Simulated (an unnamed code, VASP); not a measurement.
**Mo3Os: VASP beside the unnamed code**

Aim: how closely do two programs agree when they are given the same cell, functional and k mesh? The two relaxations start from unlike cells of this crystal (the structure described is the unnamed code's start), so only their ends are compared.

Method: plane waves, with VASP 6.6.1 beside it; LDA, in the unnamed code.

### Step 1. Starting point

Symmetry: Pm-3n, No. 223, cubic system. Conventional cell: a = 4.968 Å, b = 4.968 Å, c = 4.968 Å, α = 90.00°, β = 90.00°, γ = 90.00°. Nearest to Mo lie 2 Mo at 2.48 Å and 4 Os at 2.78 Å. Os has 12 Mo at 2.78 Å nearest. Farther neighbours are not listed.

### Step 2. VASP: relaxation of cell and atoms, LDA

The relaxed volume is the usual yardstick between codes: in a stiff, nearly cubic crystal its relative difference is about their pressure difference at one cell divided by the bulk modulus.

Lines of VASP's logs that name or quote its potential files are left out.

INCAR

```
SYSTEM = Mo3Os
PREC = Accurate
ENCUT = 600
EDIFF = 1E-07
NELM = 120
ISMEAR = -1
SIGMA = 0.05
LREAL = .FALSE.
ALGO = Normal
GGA = PW92
NBANDS = 62
LASPH = .TRUE.
LORBIT = 11
LWAVE = .FALSE.
LCHARG = .FALSE.
ISIF = 3
IBRION = 2
NSW = 80
EDIFFG = -0.005
GGA_COMPAT = .FALSE.
NELMIN = 4
KPAR = 2
```

POSCAR

```
Mo3Os
1.0
    4.9210026905      0.0000000000      0.0000000000
    0.0000000000      4.9210026905      0.0000000000
    0.0000000000      0.0000000000      4.9210026905
Mo Os
6 2
Direct
    0.2500000000      0.0000000000      0.5000000000
    0.5000000000      0.7500000000      0.0000000000
    0.7500000000      0.0000000000      0.5000000000
    0.5000000000      0.2500000000      0.0000000000
    0.0000000000      0.5000000000      0.7500000000
    0.0000000000      0.5000000000      0.2500000000
    0.0000000000      0.0000000000      0.0000000000
    0.5000000000      0.5000000000      0.5000000000
```

KPOINTS

```
Automatic mesh
0
Gamma
7 7 7
0 0 0
```

The projector-augmented-wave data sets are Mo_sv and Os (LDA family, release 64).

The run is started by

```bash
mpirun -np 2 vasp_std
```

Numbers of over 12 decimals in the logs are rounded to 6 here.

The program printed:

```text
[banner, memory and clock lines left out]
running    2 mpi-ranks, on    1 nodes
 distrk:  each k-point on    1 cores,    2 groups
 distr:  one band on    1 cores,    1 groups

 POSCAR found type information on POSCAR MoOs
 POSCAR found :  2 types and       8 ions
|                                                                             |
|               ----> ADVICE to this user running VASP <----                  |
|                                                                             |
|     You enforced a specific xc type in the INCAR file but a different       |
|     [... a line on the potential file left out ...]
|     I HOPE YOU KNOW WHAT YOU ARE DOING!                                     |
|                                                                             |

 LDA part: xc-table for (Slater(with rela. corr.)+PW92), standard interpolation
 POSCAR, INCAR and KPOINTS ok, starting setup
 FFT: planning ... GRIDC
 FFT: planning ... GRID_SOFT
 FFT: planning ... GRID
 WAVECAR not read
 entering main loop
       N       E                     dE             d eps       ncg     rms          rms(c)
DAV:   1     0.142531375035E+04    0.14253E+04   -0.63571E+04  2536   0.188E+03
DAV:   2    -0.254699899432E+02   -0.14508E+04   -0.14132E+04  2546   0.608E+02
DAV:   3    -0.101250006517E+03   -0.75780E+02   -0.72038E+02  3294   0.129E+02
DAV:   4    -0.103931787307E+03   -0.26818E+01   -0.26236E+01  2984   0.209E+01
DAV:   5    -0.104007094175E+03   -0.75307E-01   -0.75069E-01  3092   0.356E+00    0.521E+01
DAV:   6    -0.990394924758E+02    0.49676E+01   -0.92359E+00  2766   0.156E+01    0.174E+01
DAV:   7    -0.981138403848E+02    0.92565E+00   -0.29691E+00  2984   0.785E+00    0.366E+00
DAV:   8    -0.980814761298E+02    0.32364E-01   -0.33282E-01  3502   0.304E+00    0.137E+00
DAV:   9    -0.980441087572E+02    0.37367E-01   -0.11702E-01  3472   0.145E+00    0.468E-01
DAV:  10    -0.980434887716E+02    0.61999E-03   -0.45389E-03  3008   0.368E-01    0.147E-01
DAV:  11    -0.980435778573E+02   -0.89086E-04   -0.81867E-04  3400   0.118E-01    0.807E-02
DAV:  12    -0.980435263344E+02    0.51523E-04   -0.20030E-04  3416   0.575E-02    0.146E-02
DAV:  13    -0.980435278593E+02   -0.15250E-05   -0.13166E-05  2816   0.131E-02    0.330E-03
DAV:  14    -0.980435278476E+02    0.11692E-07   -0.35178E-07  2424   0.215E-03
   1 F= -.98043528E+02 E0= -.98014571E+02  d E =-.980435E+02
 curvature:   0.00 expect dE= 0.000E+00 dE for cont linesearch  0.000E+00
 trial: gam= 0.00000 g(F)=  0.517E-50 g(S)=  0.355E-04 ort = 0.000E+00 (trialstep = 0.100E+01)
 search vector abs. value=  0.355E-04
 bond charge predicted
       N       E                     dE             d eps       ncg     rms          rms(c)
DAV:   1    -0.980442156257E+02   -0.68777E-03   -0.21011E-02  2648   0.927E-01    0.333E-01
DAV:   2    -0.980436028879E+02    0.61274E-03   -0.25539E-03  2822   0.302E-01    0.123E-01
DAV:   3    -0.980435199559E+02    0.82932E-04   -0.71871E-04  3354   0.127E-01    0.565E-02
DAV:   4    -0.980434761606E+02    0.43795E-04   -0.27698E-04  3262   0.857E-02    0.396E-02
DAV:   5    -0.980434806458E+02   -0.44852E-05   -0.16450E-05  3062   0.218E-02    0.650E-03
DAV:   6    -0.980434804124E+02    0.23335E-06   -0.40458E-06  2816   0.107E-02    0.181E-03
DAV:   7    -0.980434803983E+02    0.14106E-07   -0.17238E-07  2048   0.203E-03
   2 F= -.98043480E+02 E0= -.98014558E+02  d E =0.474493E-04
 trial-energy change:    0.000047  1 .order    0.000043   -0.000035    0.000121
 step:   0.1975(harm=  0.2274)  dis= 0.00000  next Energy=   -98.043531 (dE=-0.347E-05)
 bond charge predicted
       N       E                     dE             d eps       ncg     rms          rms(c)
DAV:   1    -0.980440050687E+02   -0.52466E-03   -0.13562E-02  2612   0.744E-01    0.267E-01
DAV:   2    -0.980436101604E+02    0.39491E-03   -0.16499E-03  2762   0.242E-01    0.996E-02
DAV:   3    -0.980435566775E+02    0.53483E-04   -0.46744E-04  3330   0.102E-01    0.453E-02
DAV:   4    -0.980435280515E+02    0.28626E-04   -0.18013E-04  3262   0.691E-02    0.315E-02
DAV:   5    -0.980435309229E+02   -0.28714E-05   -0.10607E-05  3032   0.175E-02    0.509E-03
DAV:   6    -0.980435307799E+02    0.14295E-06   -0.25914E-06  2814   0.854E-03    0.159E-03
DAV:   7    -0.980435307670E+02    0.12928E-07   -0.10002E-07  1772   0.164E-03
   3 F= -.98043531E+02 E0= -.98014580E+02  d E =-.291934E-05
 curvature:  -0.11 expect dE=-0.202E-07 dE for cont linesearch -0.202E-07
 trial: gam=-0.06583 g(F)=  0.998E-50 g(S)=  0.178E-06 ort = 0.251E-05 (trialstep = 0.839E+00)
 search vector abs. value=  0.994E-09
 reached required accuracy - stopping structural energy minimisation
```

OUTCAR, selected parts (step 2):

```text
ion  position               nearest neighbor table
   1  0.250  0.000  0.500-   3 2.46   3 2.46   8 2.75   7 2.75   8 2.75   7 2.75   4 3.01   2 3.01
                             4 3.01   5 3.01   5 3.01   6 3.01   6 3.01   2 3.01
   2  0.500  0.750  0.000-   4 2.46   4 2.46   8 2.75   8 2.75   7 2.75   7 2.75   1 3.01   1 3.01
                             3 3.01   5 3.01   6 3.01   5 3.01   6 3.01   3 3.01
   3  0.750  0.000  0.500-   1 2.46   1 2.46   8 2.75   7 2.75   8 2.75   7 2.75   4 3.01   2 3.01
                             4 3.01   5 3.01   5 3.01   6 3.01   6 3.01   2 3.01
   4  0.500  0.250  0.000-   2 2.46   2 2.46   8 2.75   8 2.75   7 2.75   7 2.75   3 3.01   1 3.01
                             3 3.01   5 3.01   6 3.01   5 3.01   6 3.01   1 3.01
   5  0.000  0.500  0.750-   6 2.46   6 2.46   8 2.75   7 2.75   7 2.75   8 2.75   3 3.01   4 3.01
                             1 3.01   3 3.01   1 3.01   2 3.01   4 3.01   2 3.01
   6  0.000  0.500  0.250-   5 2.46   5 2.46   8 2.75   7 2.75   7 2.75   8 2.75   3 3.01   4 3.01
                             1 3.01   3 3.01   1 3.01   2 3.01   4 3.01   2 3.01
   7  0.000  0.000  0.000-   1 2.75   2 2.75   3 2.75   4 2.75   5 2.75   6 2.75   1 2.75   3 2.75
                             5 2.75   6 2.75   2 2.75   4 2.75
   8  0.500  0.500  0.500-   1 2.75   2 2.75   3 2.75   4 2.75   5 2.75   6 2.75   2 2.75   4 2.75
                             1 2.75   3 2.75   5 2.75   6 2.75

  LATTYP: Found a simple cubic cell.
 ALAT       =     4.9210026905

 Subroutine GETGRP returns: Found 48 space group operations
 (whereof 24 operations were pure point group operations)

The static configuration has the point symmetry T_h .
 The point group associated with its full space group is O_h .

 Found     20 irreducible k-points:

   k-points           NKPTS =     20   k-points in BZ     NKDIM =     20   number of bands    NBANDS=     62

   dimension x,y,z NGX =    40 NGY =   40 NGZ =   40
   dimension x,y,z NGXF=    80 NGYF=   80 NGZF=   80

   ENCUT  =  600.0 eV  44.10 Ry    6.64 a.u.   9.83  9.83  9.83*2*pi/ulx,y,z

   NELECT =     100.0000    total number of electrons

 k-points in reciprocal lattice and weights: Automatic mesh
   0.00000000  0.00000000  0.00000000       0.003
   0.14285714  0.00000000  0.00000000       0.017
   0.28571429  0.00000000  0.00000000       0.017
   0.42857143  0.00000000  0.00000000       0.017
   0.14285714  0.14285714  0.00000000       0.035
   0.28571429  0.14285714  0.00000000       0.070
   0.42857143  0.14285714  0.00000000       0.070
   0.28571429  0.28571429  0.00000000       0.035
   0.42857143  0.28571429  0.00000000       0.070
[...]
0.42857143  0.42857143  0.28571429       0.070
   0.42857143  0.42857143  0.42857143       0.023

 average (electrostatic) potential at core
       1 -69.7207       2 -69.7207       3 -69.7207       4 -69.7207       5 -69.7207
       6 -69.7207       7 -40.6264       8 -40.6264

 E-fermi :  12.0082

 k-point     1 :       0.0000    0.0000    0.0000
  band No.  band energies     occupation
    ...
     45       9.8024      2.00000
     46       9.8024      2.00000
     47      10.6453      2.00000
     48      10.6453      2.00000
     49      10.6453      2.00000
     50      12.5100      0.00009
     51      12.5100      0.00009
     52      12.5100      0.00009
     53      12.5633      0.00003
     54      12.5633      0.00003
    ...

 k-point     2 :       0.1429    0.0000    0.0000
  band No.  band energies     occupation
    ...
     46      10.1520      2.00000
     47      10.4831      2.00000
     48      10.9271      2.00000
     49      10.9271      2.00000
     50      11.9535      1.49846
     51      12.4411      0.00035
     52      12.4411      0.00035
     53      12.4899      0.00013
     54      12.5964      0.00002
     55      13.2756      0.00000
    ...

 k-point     3 :       0.2857    0.0000    0.0000
  band No.  band energies     occupation
    ...
     46      10.4523      2.00000
     47      10.8077      2.00000
     48      11.1084      2.00000
     49      11.1084      2.00000
     50      11.3370      2.00000
     51      12.1645      0.08406
     52      12.1645      0.08406
     53      12.4011      0.00077
     54      12.7295      0.00000
     55      13.6224      0.00000
    ...

  Total       -0.0031381     -0.0031381     -0.0031381      0.0000000     -0.0000000     -0.0000000
  in kB       -0.0421968     -0.0421968     -0.0421968      0.0000000     -0.0000000     -0.0000000
  external PRESSURE =      -0.0421968 kB  Pullay stress =       0.0000000 kB

  energy-cutoff  :      600.00
  volume of cell :      119.15
      direct lattice vectors                 reciprocal lattice vectors
     4.920743166  0.000000000 -0.000000000     0.203221336  0.000000000  0.000000000
    -0.000000000  4.920743166 -0.000000000    -0.000000000  0.203221336 -0.000000000
    -0.000000000  0.000000000  4.920743166     0.000000000  0.000000000  0.203221336

 POSITION                                       TOTAL-FORCE (eV/Angst)
 -----------------------------------------------------------------------------------
      1.23019      0.00000      2.46037         0.000000     -0.000000     -0.000000
      2.46037      3.69056     -0.00000        -0.000000     -0.000000      0.000000
      3.69056      0.00000      2.46037        -0.000000      0.000000      0.000000
      2.46037      1.23019     -0.00000         0.000000      0.000000     -0.000000
     -0.00000      2.46037      3.69056        -0.000000      0.000000      0.000000
     -0.00000      2.46037      1.23019         0.000000     -0.000000      0.000000
     -0.00000      0.00000      0.00000        -0.000000     -0.000000      0.000000
      2.46037      2.46037      2.46037        -0.000000     -0.000000      0.000000
 -----------------------------------------------------------------------------------
    total drift:                                0.000000     -0.000000      0.000000

  FREE ENERGIE OF THE ION-ELECTRON SYSTEM (eV)
  ---------------------------------------------------
  free  energy   TOTEN  =       -98.0435307670 eV

  energy  without entropy=      -97.9856298675  energy(sigma->0) =      -98.01458032

 reached required accuracy - stopping structural energy minimisation

 total charge
# of ion       s       p       d       tot
------------------------------------------
    1        2.388   6.221   3.997  12.607
    2        2.388   6.221   3.997  12.607
    3        2.388   6.221   3.997  12.607
    4        2.388   6.221   3.997  12.607
    5        2.388   6.221   3.997  12.607
    6        2.388   6.221   3.997  12.607
    7        0.724   0.755   6.191   7.670
    8        0.724   0.755   6.191   7.670
--------------------------------------------------
tot         15.779  38.838  36.363  90.980

[... 3 further parts left out ...]
```

CONTCAR:

```
Mo3Os
   1.00000000000000
     4.9207431661853160    0.0000000000000000   -0.0000000000000000
    -0.0000000000000000    4.9207431661853160   -0.0000000000000000
    -0.0000000000000000    0.0000000000000000    4.9207431661853160
  Mo              Os
     6     2
Direct
     0.2500000000000000    0.0000000000000000    0.5000000000000000
     0.5000000000000000    0.7500000000000000    0.0000000000000000
     0.7500000000000000    0.0000000000000000    0.5000000000000000
     0.5000000000000000    0.2500000000000000    0.0000000000000000
     0.0000000000000000    0.5000000000000000    0.7500000000000000
     0.0000000000000000    0.5000000000000000    0.2500000000000000
     0.0000000000000000    0.0000000000000000    0.0000000000000000
     0.5000000000000000    0.5000000000000000    0.5000000000000000
```

(Continued in part 2 of 2.)

[Lines on the potential files, build, host, timing and source positions are cut from VASP's logs without a mark.]

[Logs are printed without paths, hosts, clocks, repeated set-up lines and the standing remarks that a program may print on its own settings, such as how far it seeks lower states.]

[Hosts, paths, dates, database ids (printed as entryN), source tags and the programs' standing remarks are cut or masked in the printed files.]

[VASP runs that did not converge can be left out without a line of their own.]
